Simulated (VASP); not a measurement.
A run of VASP 6.6.1 is set up as follows.

The input INCAR:

```
SYSTEM = Ti3InC
PREC = Accurate
ENCUT = 520
EDIFF = 1E-6
ISMEAR = 0
SIGMA = 0.15
LREAL = .FALSE.
LASPH = .TRUE.
NELM = 100
ALGO = Normal
ISIF = 2
LWAVE = .FALSE.
LCHARG = .FALSE.
GGA = PS
NBANDS = 34
```

KPOINTS

```
Automatic mesh
0
G
  10 10 10
  0 0 0
```

The input POSCAR:

```
Ti3InC
1.0
    3.9517718400      0.0000000000      0.0000000000
    0.0000000000      3.9517718400      0.0000000000
    0.0000000000      0.0000000000      4.7405454992
Ti In C
3 1 1
Direct
    0.5000000000      0.5000000000      0.0000000000
    0.5000000000      0.0000000000      0.5000000000
    0.0000000000      0.5000000000      0.5000000000
    0.0000000000      0.0000000000      0.0000000000
    0.5000000000      0.5000000000      0.5000000000
```

Potentials or basis: VASP PAW PBE potentials, release 64 (Ti_sv, In_d, C).

Launch:

```bash
$ cat potpaw_PBE.64/Ti_sv/POTCAR potpaw_PBE.64/In_d/POTCAR potpaw_PBE.64/C/POTCAR > POTCAR
$ mpirun -np 1 vasp_std > vasp.out
```

Problem. Predict the pressure.

Solution. 6.2 GPa.

Problem. Predict the band gap on the k mesh.

Solution. Zero (an odd number of electrons rules out a gap without spin polarisation).

Stress tensor (GPa, compression positive):
```
 19.46   0.00   0.00
  0.00  19.46   0.00
  0.00   0.00 -20.24
```

Caveat: the stress differs along the axes, from -20 to 19 GPa; the PAW data sets were made with another functional, which shifts forces and pressure a little; spin-orbit coupling is left out, which moves the levels of the heavy elements.

Time and hardware: the PBEsol single point behind this (5 atoms in its input) took 2.4 min of wall time on one MPI rank of Intel Xeon 6975P-C (Granite Rapids). The host was shared with other jobs.
